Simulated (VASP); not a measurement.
# Sr5Bi3 (P6_3/mcm) in VASP: single point with PBE

Aim: the single point of Sr5Bi3 with PBE.

Everything below comes from runs of VASP 6.6.1. Logs are shortened: lines on timing, memory, paths and dates and some standing lists are left out, and cuts for length are marked.

## Step 1: The crystal as given

The structure is hexagonal, space group P6_3/mcm (No. 193). The conventional cell has a = 9.734 Å, b = 9.734 Å, c = 7.572 Å, α = 90.00°, β = 90.00°, γ = 120.00°. Sr (site symmetry 32) is surrounded by 6 Bi at 3.55 Å and 2 Sr at 3.79 Å. Sr (site symmetry m2m) has 3 Bi at 3.33 to 3.48 Å as nearest neighbours. Around Bi (site symmetry m2m) lie 7 Sr at 3.33 to 3.55 Å.

The cell comes from a database or a generator and needn't be the stable form of this composition.

## Step 2: Single point, PBE

INCAR

```
ALGO = Fast
EDIFF = 1E-7
ENCUT = 520
GGA = PE
ISIF = 2
ISMEAR = 0
LASPH = T
LCHARG = F
LREAL = Auto
LWAVE = F
NBANDS = 109
NELM = 100
PREC = Accurate
SIGMA = 0.1
```

KPOINTS

```
k-points
0
Gamma
  3 3 2
```

POSCAR

```
Sr5Bi3
1.0
    9.7342929800      0.0000000000      0.0000000000
   -4.8671464900      8.4301452600      0.0000000000
    0.0000000000      0.0000000000      7.5723843600
Sr Bi
10 6
Direct
    0.3333333400      0.6666666900      0.0000000000
    0.6666666900      0.3333333400      0.5000000000
    0.6666666900      0.3333333400      0.0000000000
    0.3333333400      0.6666666900      0.5000000000
    0.7477588100      0.0000000000      0.2500000000
    0.7477588100      0.7477588100      0.7500000000
    0.0000000000      0.2522411900      0.7500000000
    0.0000000000      0.7477588100      0.2500000000
    0.2522411900      0.2522411900      0.2500000000
    0.2522411900      0.0000000000      0.7500000000
    0.3898610800      0.0000000000      0.2500000000
    0.3898610800      0.3898610800      0.7500000000
    0.0000000000      0.6101389500      0.7500000000
    0.0000000000      0.3898610800      0.2500000000
    0.6101389500      0.6101389500      0.2500000000
    0.6101389500      0.0000000000      0.7500000000
```

Potentials or basis: VASP PAW PBE potentials, release 64 (Sr_sv, Bi_d).

Run with:

```sh
$ cat potpaw_PBE.64/Sr_sv/POTCAR potpaw_PBE.64/Bi_d/POTCAR > POTCAR
$ mpirun -np 1 vasp_std > vasp.out
```

OUTCAR:

```text
EDIFF = 1E-7
   ENCUT = 520
   GGA = PE
   ISIF = 2
   ISMEAR = 0
   LASPH = T
   LREAL = Auto
   NELM = 100
   PREC = Accurate

 ion  position               nearest neighbor table
   1  0.333  0.667  0.000-  11 3.55  16 3.55  13 3.55  14 3.55  15 3.55  12 3.55   4 3.79   4 3.79
                            10 4.16   8 4.16   5 4.16   6 4.16   7 4.16   9 4.16
   2  0.667  0.333  0.500-  14 3.55  13 3.55  16 3.55  12 3.55  11 3.55  15 3.55   3 3.79   3 3.79
                             7 4.16   5 4.16   8 4.16   6 4.16   9 4.16  10 4.16
   3  0.667  0.333  0.000-  14 3.55  13 3.55  16 3.55  12 3.55  11 3.55  15 3.55   2 3.79   2 3.79
                             7 4.16   5 4.16   8 4.16   6 4.16   9 4.16  10 4.16
   4  0.333  0.667  0.500-  11 3.55  16 3.55  13 3.55  14 3.55  15 3.55  12 3.55   1 3.79   1 3.79
                            10 4.16   8 4.16   5 4.16   6 4.16   7 4.16   9 4.16
   5  0.748  0.000  0.250-  15 3.33  14 3.33  11 3.48  16 4.02  16 4.02   4 4.16   1 4.16   2 4.16
                             3 4.16   8 4.25   9 4.25   6 4.51   6 4.51   7 4.51   7 4.51
   6  0.748  0.748  0.750-  13 3.33  16 3.33  12 3.48  15 4.02  15 4.02   4 4.16   1 4.16   2 4.16
                             3 4.16  10 4.25   7 4.25   8 4.51   8 4.51   5 4.51   5 4.51
   7  0.000  0.252  0.750-  16 3.33  12 3.33  13 3.48  14 4.02  14 4.02   3 4.16   2 4.16   4 4.16
                             1 4.16  10 4.25   6 4.25   9 4.51   9 4.51   5 4.51   5 4.51
   8  0.000  0.748  0.250-  15 3.33  11 3.33  14 3.48  13 4.02  13 4.02   4 4.16   1 4.16   2 4.16
                             3 4.16   5 4.25   9 4.25   6 4.51   6 4.51  10 4.51  10 4.51
   9  0.252  0.252  0.250-  14 3.33  11 3.33  15 3.48  12 4.02  12 4.02   3 4.16   2 4.16   4 4.16
                             1 4.16   5 4.25   8 4.25   7 4.51   7 4.51  10 4.51  10 4.51
  10  0.252  0.000  0.750-  13 3.33  12 3.33  16 3.48  11 4.02  11 4.02   4 4.16   1 4.16   2 4.16
                             3 4.16   7 4.25   6 4.25   8 4.51   9 4.51   8 4.51   9 4.51
  11  0.390  0.000  0.250-   8 3.33   9 3.33   5 3.48   4 3.55   1 3.55   2 3.55   3 3.55  10 4.02
                            10 4.02
  12  0.390  0.390  0.750-   7 3.33  10 3.33   6 3.48   3 3.55   2 3.55   4 3.55   1 3.55   9 4.02
                             9 4.02
  13  0.000  0.610  0.750-   6 3.33  10 3.33   7 3.48   3 3.55   2 3.55   4 3.55   1 3.55   8 4.02
                             8 4.02
  14  0.000  0.390  0.250-   9 3.33   5 3.33   8 3.48   3 3.55   2 3.55   4 3.55   1 3.55   7 4.02
                             7 4.02
  15  0.610  0.610  0.250-   8 3.33   5 3.33   9 3.48   4 3.55   1 3.55   2 3.55   3 3.55   6 4.02
                             6 4.02
  16  0.610  0.000  0.750-   6 3.33   7 3.33  10 3.48   4 3.55   1 3.55   2 3.55   3 3.55   5 4.02
                             5 4.02

  LATTYP: Found a hexagonal cell.
 ALAT       =     9.7342929800
 C/A-ratio  =     0.7779079976

  Lattice vectors:

 A1 = (   9.7342929800,   0.0000000000,   0.0000000000)
 A2 = (  -4.8671464900,   8.4301452600,   0.0000000000)
 A3 = (   0.0000000000,   0.0000000000,   7.5723843600)

Analysis of symmetry for initial positions (statically):
=====================================================================
 Subroutine PRICEL returns:
 Original cell was already a primitive cell.

 Routine SETGRP: Setting up the symmetry group for a
 hexagonal supercell.

 Subroutine GETGRP returns: Found 24 space group operations
 (whereof 12 operations were pure point group operations)
 out of a pool of 24 trial point group operations.

The static configuration has the point symmetry D_3d.
 The point group associated with its full space group is D_6h.

Analysis of symmetry for dynamics (positions and initial velocities):
=====================================================================
 Subroutine PRICEL returns:
 Original cell was already a primitive cell.

 Routine SETGRP: Setting up the symmetry group for a
 hexagonal supercell.

 Subroutine GETGRP returns: Found 24 space group operations
 (whereof 12 operations were pure point group operations)
 out of a pool of 24 trial point group operations.

The dynamic configuration has the point symmetry D_3d.
 The point group associated with its full space group is D_6h.

 Subroutine INISYM returns: Found 24 space group operations
 (whereof 12 operations are pure point group operations),
 and found     1 'primitive' translations

----------------------------------------------------------------------------------------

                                     Primitive cell

  volume of cell :     621.4012

  direct lattice vectors                    reciprocal lattice vectors
     9.734292980  0.000000000  0.000000000     0.102729598  0.059310959  0.000000000
    -4.867146490  8.430145260  0.000000000     0.000000000  0.118621918  0.000000000
[... 55 lines left out ...]
     0.000000000  0.000000000  0.066029401     0.000000000  0.000000000  0.500000000

  Length of vectors
     0.039540640  0.039540639  0.066029401

  Shift w.r.t. Gamma in fractional coordinates (k-lattice)
     0.000000000  0.000000000  0.000000000

 Subroutine IBZKPT returns following result:
 ===========================================

 Found      6 irreducible k-points:

 Following reciprocal coordinates:
            Coordinates               Weight
  0.000000  0.000000  0.000000      1.000000
  0.333333  0.000000  0.000000      6.000000
  0.333333  0.333333  0.000000      2.000000
  0.000000  0.000000  0.500000      1.000000
  0.333333  0.000000  0.500000      6.000000
  0.333333  0.333333  0.500000      2.000000
   k-points           NKPTS =      6   k-points in BZ     NKDIM =      6   number of bands    NBANDS=    109
   number of dos      NEDOS =    301   number of ions     NIONS =     16
   total plane-waves  NPLWV = 290304
   dimension x,y,z NGX =    72 NGY =   72 NGZ =   56
   dimension x,y,z NGXF=   144 NGYF=  144 NGZF=  112
   ions per type =              10   6
   NGX,Y,Z   is equivalent  to a cutoff of  12.30, 12.30, 12.29 a.u.
   NGXF,Y,Z  is equivalent  to a cutoff of  24.59, 24.59, 24.59 a.u.
 SYSTEM =  unknown system
   PREC   = accura    normal or accurate (medium, high low for compatibility)
   ISTART =      0    job   : 0-new  1-cont  2-samecut
   ICHARG =      2    charge: 1-file 2-atom 10-const
   ISPIN  =      1    spin polarized calculation?
   LNONCOLLINEAR =      F non collinear calculations
   LSORBIT =      F    spin-orbit coupling
   LASPH  =      T    aspherical Exc in radial PAW
   ENCUT  =  520.0 eV  38.22 Ry    6.18 a.u.  18.10 18.10 14.08*2*pi/ulx,y,z
   NELM   =    100;   NELMIN=  2; NELMDL= -5     # of ELM steps
   EDIFF  = 0.1E-06   stopping-criterion for ELM
   LREAL  =      T    real-space projection
   EDIFFG = 0.1E-05   stopping-criterion for IOM
   NSW    =      0    number of steps for IOM
   IBRION =     -1    ionic relax: 0-MD 1-quasi-New 2-CG
   NFREE  =      0    steps in history (QN), initial steepest desc. (CG)
   ISIF   =      2    stress and relaxation
   ISYM   =      2    0-nonsym 1-usesym 2-fastsym
   POTIM  = 0.5000    time-step for ionic-motion
   TEBEG  =    0.0;   TEEND  =   0.0 temperature during run
   PSTRESS=    0.0 pullay stress
   NELECT =     190.0000    total number of electrons
   NUPDOWN=      -1.0000    fix difference up-down
   EMIN   =  10.00;   EMAX   =-10.00  energy-range for DOS
   EFERMI =   0.00;   METHOD = LEGACY
   ISMEAR =     0;   SIGMA  =   0.10  broadening in eV -4-tet -1-fermi 0-gaus
   EFERMI_NEDOS =   21; number of points for ismear=-14 and -15
   IALGO  =     68    algorithm
   IMIX   =      4    mixing-type and parameters
     AMIX     =   0.40;   BMIX     =  1.00
     AMIX_MAG =   1.60;   BMIX_MAG =  1.00
  volume/ion in A,a.u.               =      38.84       262.09
  Fermi-wavevector in a.u.,A,eV,Ry     =   1.102898  2.084175 16.549907  1.216384
  Thomas-Fermi vector in A             =   2.239348
   LORBIT       =      0    0 simple, 1 ext, 2 COOP (PROOUT), +10 PAW based schemes
   GGA     = PE    functional components
   LHFCALC =     F    Hartree Fock is set to
   AEXX    =    0.0000 exact exchange contribution
   IVDW    =     0    specifies the selected vdW correction
   LEPSILON=     F    determine dielectric tensor
   LRPA    =     F    only Hartree local field effects (RPA)
 non-spin polarized calculation
 RMM-DIIS sequential band-by-band and
 Gauss-broadening in eV      SIGMA  =   0.10
  energy-cutoff  :      520.00
  volume of cell :      621.40
 maximum number of plane-waves:     16840
   NGX = 37   NGY = 37   NGZ = 29

 number of electron     190.0000002 magnetization

 Free energy of the ion-electron system (eV)
  ---------------------------------------------------
  ext. energy  EPLUGINS =         0.00000000
  ---------------------------------------------------
  free energy    TOTEN  =       -53.76113632 eV

  energy without entropy =      -53.71886674  energy(sigma->0) =      -53.74000153

 E-fermi :   3.9495     XC(G=0):  -8.6332

 val. band max:        3.9257347335   @ k =   0.3333   0.0000   0.5000
 cond. band min:       4.0414085290   @ k =   0.3333   0.3333   0.5000
 fundamental gap:      0.1156737955
 Fermi energy:         3.9494848640

 k-point     1 :       0.0000    0.0000    0.0000
  band No.  band energies     occupation
      1     -32.3489      2.00000
      2     -32.3474      2.00000
      3     -32.3244      2.00000
      4     -32.3244      2.00000
      5     -32.2887      2.00000
      6     -32.2855      2.00000
[... 649 lines left out ...]
    106       5.6118      0.00000
    107       5.6118      0.00000
 [bands above 107 left out]

------------------------ aborting loop because EDIFF is reached ----------------------------------------

  FORCE on cell =-STRESS in cart. coord.  units (eV):
  Direction    XX          YY          ZZ          XY          YZ          ZX
  --------------------------------------------------------------------------------------
  -------------------------------------------------------------------------------------
  Total        1.5484084      1.5484085      1.1438544      0.0000000      0.0000000      0.0000000
  in kB        3.9923075      3.9923077      2.9492339      0.0000000      0.0000000      0.0000000
  external PRESSURE =       3.6446164 kB  Pullay stress =       0.0000000 kB

 VOLUME and BASIS-vectors are now :
 -----------------------------------------------------------------------------
  energy-cutoff  :      520.00
  volume of cell :      621.40
      direct lattice vectors                 reciprocal lattice vectors
     9.734292980  0.000000000  0.000000000     0.102729598  0.059310959  0.000000000
    -4.867146490  8.430145260  0.000000000     0.000000000  0.118621918  0.000000000
     0.000000000  0.000000000  7.572384360     0.000000000  0.000000000  0.132058801

 POSITION                                       TOTAL-FORCE (eV/Angst)
 -----------------------------------------------------------------------------------
     -0.00000      5.62010      0.00000        -0.000000     -0.000000      0.000000
      4.86715      2.81005      3.78619        -0.000000     -0.000000      0.000000
      4.86715      2.81005      0.00000         0.000000     -0.000000      0.000000
     -0.00000      5.62010      3.78619        -0.000000     -0.000000      0.000000
      7.27890      0.00000      1.89310        -0.004915     -0.000000      0.000000
      3.63945      6.30372      5.67929        -0.002458     -0.004257      0.000000
[... 8 lines left out ...]
      2.96964      5.14356      1.89310        -0.024396     -0.042255      0.000000
      5.93927      0.00000      5.67929        -0.048791     -0.000000      0.000000
 -----------------------------------------------------------------------------------
    total drift:                               -0.000820     -0.000278     -0.000137

  FREE ENERGIE OF THE ION-ELECTRON SYSTEM (eV)
  ---------------------------------------------------
  free  energy   TOTEN  =       -53.7611363217 eV

  energy  without entropy=      -53.7188667421  energy(sigma->0) =      -53.74000153
```

Wall time 29 min (1 thread of AMD EPYC 9R45 (Zen 5), shared host); peak memory 0.76 GiB.

What came out:

| Property | Result |
| --- | --- |
| Free energy | -53.7611 eV |
| Pressure | 0.4 GPa |
| Largest force | 0.049 eV/Å |
| Band gap on the k mesh | none (metal or under the smearing width) |

Forces on the atoms (eV/Å):
```
Sr   0.000  0.000  0.000
Sr   0.000  0.000  0.000
Sr   0.000  0.000  0.000
Sr   0.000  0.000  0.000
Sr  -0.005  0.000  0.000
Sr  -0.002 -0.004  0.000
Sr  -0.002  0.004  0.000
Sr   0.002 -0.004  0.000
Sr   0.002  0.004  0.000
Sr   0.005  0.000  0.000
Bi   0.049  0.000  0.000
Bi   0.024  0.042  0.000
Bi   0.024 -0.042  0.000
Bi  -0.024  0.042  0.000
Bi  -0.024 -0.042  0.000
Bi  -0.049  0.000  0.000
```

Caveat: the k mesh is coarse (spacing up to 0.41 Å⁻¹), so the values aren't converged; spin-orbit coupling is left out, which moves the levels of the heavy elements.
